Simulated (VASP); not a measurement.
# A VASP study of NiPS3 (PBEsol + D3(BJ) + U): structure first, properties next, part 4 of 7

What structure and properties does PBEsol + D3(BJ) + U give NiPS3, and how near are they to the measured ones? Left out of this account: 1 further run (relaxation: it shows nothing beyond the runs told). The start is a computed cell from the Materials Project.

VASP 6.6.1; PBEsol with D3(BJ), DFT+U (Ni d 4 eV), spin-polarised from a ferromagnetic start; plane waves and PAW (Ni, P, S).

Still holding for the runs below: The magnetic state follows from one typed start and may not be the lowest. Experiment finds antiferromagnetic order in this phase (below 156 K, arxiv:2004.05403), so this ferromagnetic run describes another state. The valence top and the conduction bottom belong to opposite spins.

So far, gap on the k-mesh (eV): step 2 (relaxing cell and atoms (PBEsol + D3(BJ) + U)) 0.676; step 3 (second relaxation) 0.673.

## (4) Single point with fields (PBEsol + D3(BJ) + U)

A single point on the relaxed cell gives a clean self-consistent state, with density, ELF and potential written out.

The input, INCAR:

```
SYSTEM = NiPS3
PREC = Accurate
ENCUT = 400
EDIFF = 1E-06
NELM = 100
ISMEAR = 0
SIGMA = 0.05
LREAL = .FALSE.
ALGO = Normal
GGA = PS
IVDW = 12
NBANDS = 48
ISPIN = 2
MAGMOM = 1 1 0 0 0 0 0 0 0 0
LDAU = .TRUE.
LDAUTYPE = 2
LDAUL = 2 -1 -1
LDAUU = 4 0 0
LDAUJ = 0 0 0
LDAUPRINT = 1
LASPH = .TRUE.
LMAXMIX = 4
LORBIT = 11
LWAVE = .FALSE.
LCHARG = .TRUE.
ISIF = 2
LELF = .TRUE.
LVHAR = .TRUE.
```

The input, POSCAR:

```
NiPS3
1.0
    2.8453685117     -4.9274063085     -0.0028775339
    2.8453685117      4.9274063085     -0.0028775339
   -1.8902062692      0.0000000000      6.0093561760
Ni P S
2 2 6
Direct
    0.3329366591      0.6670633409      0.0000000000
    0.6670633409      0.3329366591      0.0000000000
    0.0613380312      0.0613380312      0.1794464306
    0.9386619688      0.9386619688      0.8205535694
    0.0846527377      0.4343018922      0.2524713708
    0.5656981078      0.9153472623      0.7475286292
    0.2642063195      0.2642063195      0.7472822922
    0.7357936805      0.7357936805      0.2527177078
    0.4343018922      0.0846527377      0.2524713708
    0.9153472623      0.5656981078      0.7475286292
```

The input, KPOINTS:

```
Automatic mesh
0
Gamma
5 5 4
0 0 0
```

The projector-augmented-wave data sets are Ni, P and S (PBE family, release 64).

Command:

```sh
mpirun -np 8 vasp_std
```

Output:

```text
[banner, memory and clock lines left out]
running    8 mpi-ranks, on    1 nodes
 distrk:  each k-point on    8 cores,    1 groups
 distr:  one band on    1 cores,    8 groups

 POSCAR found type information on POSCAR NiP S
 POSCAR found :  3 types and      10 ions
 [... a notice as in an earlier step ...]

 [... a notice as in an earlier step ...]

 LDA part: xc-table for (Slater+PW92), standard interpolation
 POSCAR, INCAR and KPOINTS ok, starting setup
 FFT: planning ... GRIDC
 FFT: planning ... GRID_SOFT
 FFT: planning ... GRID
 WAVECAR not read
 entering main loop
       N       E                     dE             d eps       ncg     rms          rms(c)
DAV:   1     0.444942849510E+03    0.44494E+03   -0.23724E+04  6336   0.110E+03
DAV:   2     0.570677083120E+01   -0.43924E+03   -0.41088E+03  6728   0.279E+02
DAV:   3    -0.473638894520E+02   -0.53071E+02   -0.51039E+02  7832   0.108E+02
DAV:   4    -0.492861044130E+02   -0.19222E+01   -0.19087E+01  7760   0.220E+01
DAV:   5    -0.493476313122E+02   -0.61527E-01   -0.61491E-01  8272   0.397E+00    0.303E+01
DAV:   6    -0.500407985524E+02   -0.69317E+00   -0.25961E+01  7992   0.780E+01    0.259E+01
DAV:   7    -0.488087273680E+02    0.12321E+01   -0.10140E+01  7760   0.616E+01    0.140E+01
DAV:   8    -0.494013496775E+02   -0.59262E+00   -0.16489E+00  9616   0.842E+00    0.654E+00
DAV:   9    -0.491410062038E+02    0.26034E+00   -0.62611E-01  8184   0.173E+01    0.156E+00
DAV:  10    -0.491723841307E+02   -0.31378E-01   -0.32979E-01  8784   0.357E+00    0.976E-01
DAV:  11    -0.491699193259E+02    0.24648E-02   -0.38442E-02  8936   0.252E+00    0.507E-01
DAV:  12    -0.491705343866E+02   -0.61506E-03   -0.52828E-03  8896   0.727E-01    0.235E-01
DAV:  13    -0.491708972990E+02   -0.36291E-03   -0.59084E-04  9616   0.257E-01    0.113E-01
DAV:  14    -0.491710483713E+02   -0.15107E-03   -0.27628E-04  8872   0.100E-01    0.638E-02
DAV:  15    -0.491710882502E+02   -0.39879E-04   -0.50343E-05  9192   0.144E-01    0.182E-02
DAV:  16    -0.491710943474E+02   -0.60972E-05   -0.34457E-05  7880   0.322E-02    0.107E-02
DAV:  17    -0.491710952115E+02   -0.86407E-06   -0.13027E-06  5360   0.821E-03
   1 F= -.52088505E+02 E0= -.52088505E+02  d E =-.511640E-15  mag=     3.9999
```

The job ended after 42 s (8 MPI ranks of Intel Xeon 6975P-C (Granite Rapids), shared host; peak memory 1.5 GiB; 5.4 min of CPU time).

Parts of OUTCAR (step 4):

```text
  LATTYP: Found a base centered monoclinic cell.
 ALAT       =     5.6907399335
 B/A-ratio  =     1.7317278126
 C/A-ratio  =     1.1069952932
 COS(beta)  =    -0.3010152818

The static configuration has the point symmetry C_2h.

 Found     33 irreducible k-points:

   ENCUT  =  400.0 eV  29.40 Ry    5.42 a.u.   9.28  9.28 10.27*2*pi/ulx,y,z

   NELECT =      66.0000    total number of electrons

atom =   1  type =  1  l = 2

 onsite density matrix

spin component  1

  0.9648  0.0217  0.0000  0.0000 -0.0000
  0.0217  0.9869 -0.0000  0.0000  0.0000
  0.0000 -0.0000  0.9591 -0.0000 -0.0001
  0.0000  0.0000 -0.0000  0.9871 -0.0217
 -0.0000  0.0000 -0.0001 -0.0217  0.9648

spin component  2

  0.7620 -0.2825 -0.0000 -0.0000  0.0000
 -0.2825  0.4991  0.0000 -0.0000 -0.0000
 -0.0000  0.0000  0.9520 -0.0005  0.0002
 -0.0000 -0.0000 -0.0005  0.5038  0.2797
  0.0000 -0.0000  0.0002  0.2797  0.7638

 occupancies and eigenvectors

  o =  0.3190  v =  0.0000  0.0000  0.0000  0.0000  0.0000  0.5376  0.8432  0.0000  0.0000 -0.0000      0.0000  0.0000  0.0000  0.0000  0.0000  0.0000  0.0000  0.0000  0.0000  0.0000
  o =  0.3254  v =  0.0000  0.0000  0.0000  0.0000  0.0000  0.0000  0.0000 -0.0008 -0.8430  0.5379      0.0000  0.0000  0.0000  0.0000  0.0000  0.0000  0.0000  0.0000  0.0000  0.0000
  o =  0.9422  v =  0.0000  0.0000  0.0000  0.0000  0.0000 -0.8432  0.5376  0.0000  0.0000 -0.0000      0.0000  0.0000  0.0000  0.0000  0.0000  0.0000  0.0000  0.0000  0.0000  0.0000
  o =  0.9423  v =  0.0000  0.0000  0.0000  0.0000  0.0000  0.0000  0.0000  0.0094  0.5378  0.8430      0.0000  0.0000  0.0000  0.0000  0.0000  0.0000  0.0000  0.0000  0.0000  0.0000
  o =  0.9515  v = -0.8526  0.5226  0.0000  0.0000 -0.0000  0.0000  0.0000  0.0000  0.0000  0.0000      0.0000  0.0000  0.0000  0.0000  0.0000  0.0000  0.0000  0.0000  0.0000  0.0000
  o =  0.9516  v =  0.0000  0.0000  0.0095  0.5204  0.8539  0.0000  0.0000  0.0000  0.0000  0.0000      0.0000  0.0000  0.0000  0.0000  0.0000  0.0000  0.0000  0.0000  0.0000  0.0000
  o =  0.9520  v =  0.0000  0.0000  0.0000  0.0000  0.0000  0.0000  0.0000 -1.0000  0.0057  0.0075      0.0000  0.0000  0.0000  0.0000  0.0000  0.0000  0.0000  0.0000  0.0000  0.0000
  o =  0.9591  v =  0.0000  0.0000 -1.0000  0.0047  0.0083  0.0000  0.0000  0.0000  0.0000  0.0000      0.0000  0.0000  0.0000  0.0000  0.0000  0.0000  0.0000  0.0000  0.0000  0.0000
  o =  1.0002  v = -0.5226 -0.8526 -0.0000 -0.0000  0.0000  0.0000  0.0000  0.0000  0.0000  0.0000      0.0000  0.0000  0.0000  0.0000  0.0000  0.0000  0.0000  0.0000  0.0000  0.0000
  o =  1.0004  v =  0.0000 -0.0000 -0.0003  0.8539 -0.5204  0.0000  0.0000  0.0000  0.0000  0.0000      0.0000  0.0000  0.0000  0.0000  0.0000  0.0000  0.0000  0.0000  0.0000  0.0000

atom =   2  type =  1  l = 2

 onsite density matrix

spin component  1

spin component  2

 occupancies and eigenvectors

 E-fermi :   6.4854

 spin component 1
 k-point     1 :       0.0000    0.0000    0.0000
  band No.  band energies     occupation
    ...
     31       4.8452      1.00000
     32       5.1207      1.00000
     33       5.2506      1.00000
     34       5.8838      1.00000
     35       5.9503      1.00000
     36       8.7634      0.00000
     37       8.9968      0.00000
     38       9.2451      0.00000
     39       9.5426      0.00000
     40      10.1497      0.00000
    ...

 k-point     2 :       0.2000   -0.0000    0.0000
  band No.  band energies     occupation
    ...
     31       4.7190      1.00000
     32       5.1326      1.00000
     33       5.1699      1.00000
     34       5.3817      1.00000
     35       5.7270      1.00000
     36       9.0472      0.00000
     37       9.1822      0.00000
     38       9.5969      0.00000
     39       9.6574      0.00000
     40      10.0984      0.00000
    ...

 k-point     3 :       0.4000   -0.0000    0.0000
  band No.  band energies     occupation
    ...
     31       4.6467      1.00000
     32       4.9232      1.00000
     33       5.2953      1.00000
     34       5.5533      1.00000
     35       5.7908      1.00000
     36       8.7749      0.00000
     37       8.9342      0.00000
     38       9.3429      0.00000
     39       9.8145      0.00000
     40      10.1409      0.00000
    ...

 k-point     4 :       0.2000    0.2000    0.0000
  band No.  band energies     occupation
    ...
     31       4.5330      1.00000
     32       5.0168      1.00000
     33       5.3453      1.00000
     34       5.4276      1.00000
     35       5.7006      1.00000
     36       8.5862      0.00000
     37       8.8664      0.00000
     38       9.5128      0.00000
     39       9.8212      0.00000
     40      10.1874      0.00000
    ...

 Edisp (eV)   -2.91741

  Total      -0.00859    -0.00745    -0.01162     0.00000     0.00000    -0.00273
  in kB      -0.08173    -0.07085    -0.11050     0.00000     0.00000    -0.02598
  external pressure =       -0.09 kB  Pullay stress =        0.00 kB

  energy-cutoff  :      400.00
  volume of cell :      168.45
      direct lattice vectors                 reciprocal lattice vectors
     2.845368512 -4.927406309 -0.002877534     0.175780079 -0.101473264  0.055290550
     2.845368512  4.927406309 -0.002877534     0.175780079  0.101473264  0.055290550
    -1.890206269  0.000000000  6.009356176     0.000168342  0.000000000  0.166460128

 POSITION                                       TOTAL-FORCE (eV/Angst)
 -----------------------------------------------------------------------------------
      2.84537      1.64638     -0.00288        -0.000000      0.000292      0.000000
      2.84537     -1.64638     -0.00288        -0.000000     -0.000292      0.000000
      0.00987      0.00000      1.07800         0.001909      0.000000     -0.005521
      3.79066      0.00000      4.92560        -0.001909      0.000000      0.005521
      0.99939      1.72286      1.51570         0.001954     -0.001458      0.002873
      2.80114      1.72286      4.48790        -0.001954     -0.001458     -0.002873
      0.09101      0.00000      4.48916        -0.005126      0.000000     -0.003104
      3.70952      0.00000      1.51444         0.005126      0.000000      0.003104
      0.99939     -1.72286      1.51570         0.001954      0.001458      0.002873
      2.80114     -1.72286      4.48790        -0.001954      0.001458     -0.002873
 -----------------------------------------------------------------------------------
    total drift:                               -0.000000      0.000000      0.000000

  FREE ENERGIE OF THE ION-ELECTRON SYSTEM (eV)
  ---------------------------------------------------
  free  energy   TOTEN  =       -52.0885050316 eV

  energy  without entropy=      -52.0885050316  energy(sigma->0) =      -52.08850503

 total charge
# of ion       s       p       d       tot
------------------------------------------
    1        0.389   0.458   8.317   9.164
    2        0.389   0.458   8.317   9.164
    3        0.994   1.445   0.000   2.439
    4        0.994   1.445   0.000   2.439
    5        1.357   2.341   0.000   3.698
    6        1.357   2.341   0.000   3.698
    7        1.354   2.345   0.000   3.699
    8        1.354   2.345   0.000   3.699
    9        1.357   2.341   0.000   3.698
   10        1.357   2.341   0.000   3.698
--------------------------------------------------
tot         10.901  17.861  16.634  45.396

[... 4 parts as in an earlier step ...]

[... 11 further parts left out ...]
```

With spin, VASP writes an ELF for each channel.

Numbers from this step:

- SCF cycles: 17
- free energy (TOTEN): -52.0885 eV
- pressure: -0.008769 GPa
- moment of the cell, from the last line of the log: 4.000 μB
- least direct gap on the k-mesh, within one spin: 1.801 eV
- gap on the k-mesh: 0.6726 eV

Valence electrons inside each PAW sphere by angular momentum. Sphere charges, by row:

```csv
atom,s (e),p (e),d (e),tot (e)
Ni1,0.389,0.458,8.317,9.164
Ni2,0.389,0.458,8.317,9.164
P3,0.994,1.445,0,2.439
P4,0.994,1.445,0,2.439
S5,1.357,2.341,0,3.698
S6,1.357,2.341,0,3.698
S7,1.354,2.345,0,3.699
S8,1.354,2.345,0,3.699
S9,1.357,2.341,0,3.698
S10,1.357,2.341,0,3.698
```

Spin density in the ac plane of the cell as run, not the conventional one, at fractional y = 0.061, with atoms of P and S within 0.2 Å of it.

Ten even steps from '_' (-0.003 e/Å³) to '@' (0.052 e/Å³), each cell a mean:
```
....__________________......__..
........____________..--::......
____..::..________..==**==::....
____::----..____..--##%%++::::..
::::--++==::..__::++%%%%==::::::
::--==++--::..__..--++==--::..::
::::----::..____....::::........
............______........__....
................____________....
..........::::::..________......
::::::::::==++--..______........
--==--::--++**::............::::
::--::....--....==--..__....::::
________::**@@@@##--..____......
..____..--##@@##--..______......
........::----..______________..
....__________________________..
```
Columns run along a (5.7 Å), rows up along c (6.3 Å). Atoms in or near the plane, at fractional coordinates: P at (0.06, 0.18), S at (0.43, 0.25).

Electrostatic potential energy in the ac plane of the cell as run, not the conventional one, at fractional y = 0.061, with atoms of P and S within 0.2 Å of it. With pseudopotentials it is smooth inside the atoms' cores, unlike the true potential.

Values in eV, 17 rows by 16 columns, each cell a mean:
```
-13 -10  -4   0   2   3   3   2   1   0   1   1   1   0  -3  -9
-42 -27  -8  -1   2   3   3   1   0  -2  -4  -3  -2  -2 -10 -29
-52 -31 -10  -3   1   3   3   1  -3 -11 -20 -15  -5  -5 -16 -42
-31 -17  -8  -4  -1   2   3   1  -5 -20 -34 -22  -7  -4 -12 -28
 -9  -8  -7  -5  -1   2   3   1  -4 -14 -21 -11  -3  -1  -4  -8
 -2  -4  -4  -3   0   3   4   3   0  -3  -4  -2   1   2   1  -1
  1   0   0   1   3   4   4   4   3   2   2   3   3   3   3   2
  3   3   3   3   4   4   5   5   4   4   4   4   4   4   4   4
  4   4   4   4   4   4   4   4   4   4   5   5   5   4   4   4
  3   2   2   3   3   2   0   0   1   2   4   4   4   4   4   3
 -2  -3  -2   0   0  -6 -21 -27 -15  -2   2   4   4   3   2   1
-16 -25 -18  -7  -7 -34 -68 -72 -49 -11   0   3   3   2   0  -5
-59 -70 -54 -20 -14 -59 -78 -79 -60 -14   0   3   3   1  -4 -22
-78 -79 -69 -26 -14 -50 -74 -70 -38  -6   1   3   3   0  -9 -44
-75 -75 -54 -16  -6 -17 -31 -24  -8   0   2   3   3   0  -9 -43
-39 -38 -18  -5  -1  -1  -2  -1   1   2   3   3   3   0  -5 -18
 -8  -8  -4   0   2   2   2   2   2   2   2   3   3   1  -2  -5
```
Columns run along a (5.7 Å; values clipped at the 3rd and 97th percentile), rows up along c (6.3 Å). Atoms in or near the plane, at fractional coordinates: P at (0.06, 0.18), S at (0.43, 0.25).

ELF of up spins in the ac plane of the cell as run, not the conventional one, at fractional y = 0.061, with atoms of P and S within 0.2 Å of it. It is the smooth field of the valence electrons, not physical close to the nuclei.

Ten even steps from '_' (0.02) to '@' (0.91), each cell a mean:
```
@@%%++..______....::====--::==##
**##++--..____..--**%%##**++++**
##%%##**==::..::**@@@@%%##****++
%%@@%%##**--..--##@@@@%%##******
%%%%%%####==..--%%@@@@%%##++==**
**####%%##--__::##@@@@%%++::::==
==**####**::__..--**##++::____::
::--====::________......________
__________..::--::..____________
....__..::++%%@@%%**::______....
========++%%@@@@@@%%==____....--
******####%%##%%@@%%==____..--++
++==##@@%%##--++%%%%--____..==**
--::**@@%%##**##%%##::____::==++
====**######%%@@%%++..____::==++
%%%%##++==**####==..______..==##
@@@@**::..::--::........__..--##
```
Columns run along a (5.7 Å), rows up along c (6.3 Å). Atoms in or near the plane, at fractional coordinates: P at (0.06, 0.18), S at (0.43, 0.25).

In this run the pressure is -0.01 GPa, small enough to go on.

(Continued in part 5 of 7.)

[Lines on the potential files, build, host, timing and source positions are cut from VASP's logs without a mark.]

[Logs are printed without paths, hosts, clocks, repeated set-up lines and the standing remarks that a program may print on its own settings, such as how far it seeks lower states.]

[Hosts, paths, dates, database ids (printed as entryN), source tags and the programs' standing remarks are cut or masked in the printed files.]

[A measured line is paired with the nearest computed mode of its activity, which favours agreement.]

[In band tables of VASP the shares of atoms and orbitals are scaled to a sum of 1 inside the atoms' spheres.]
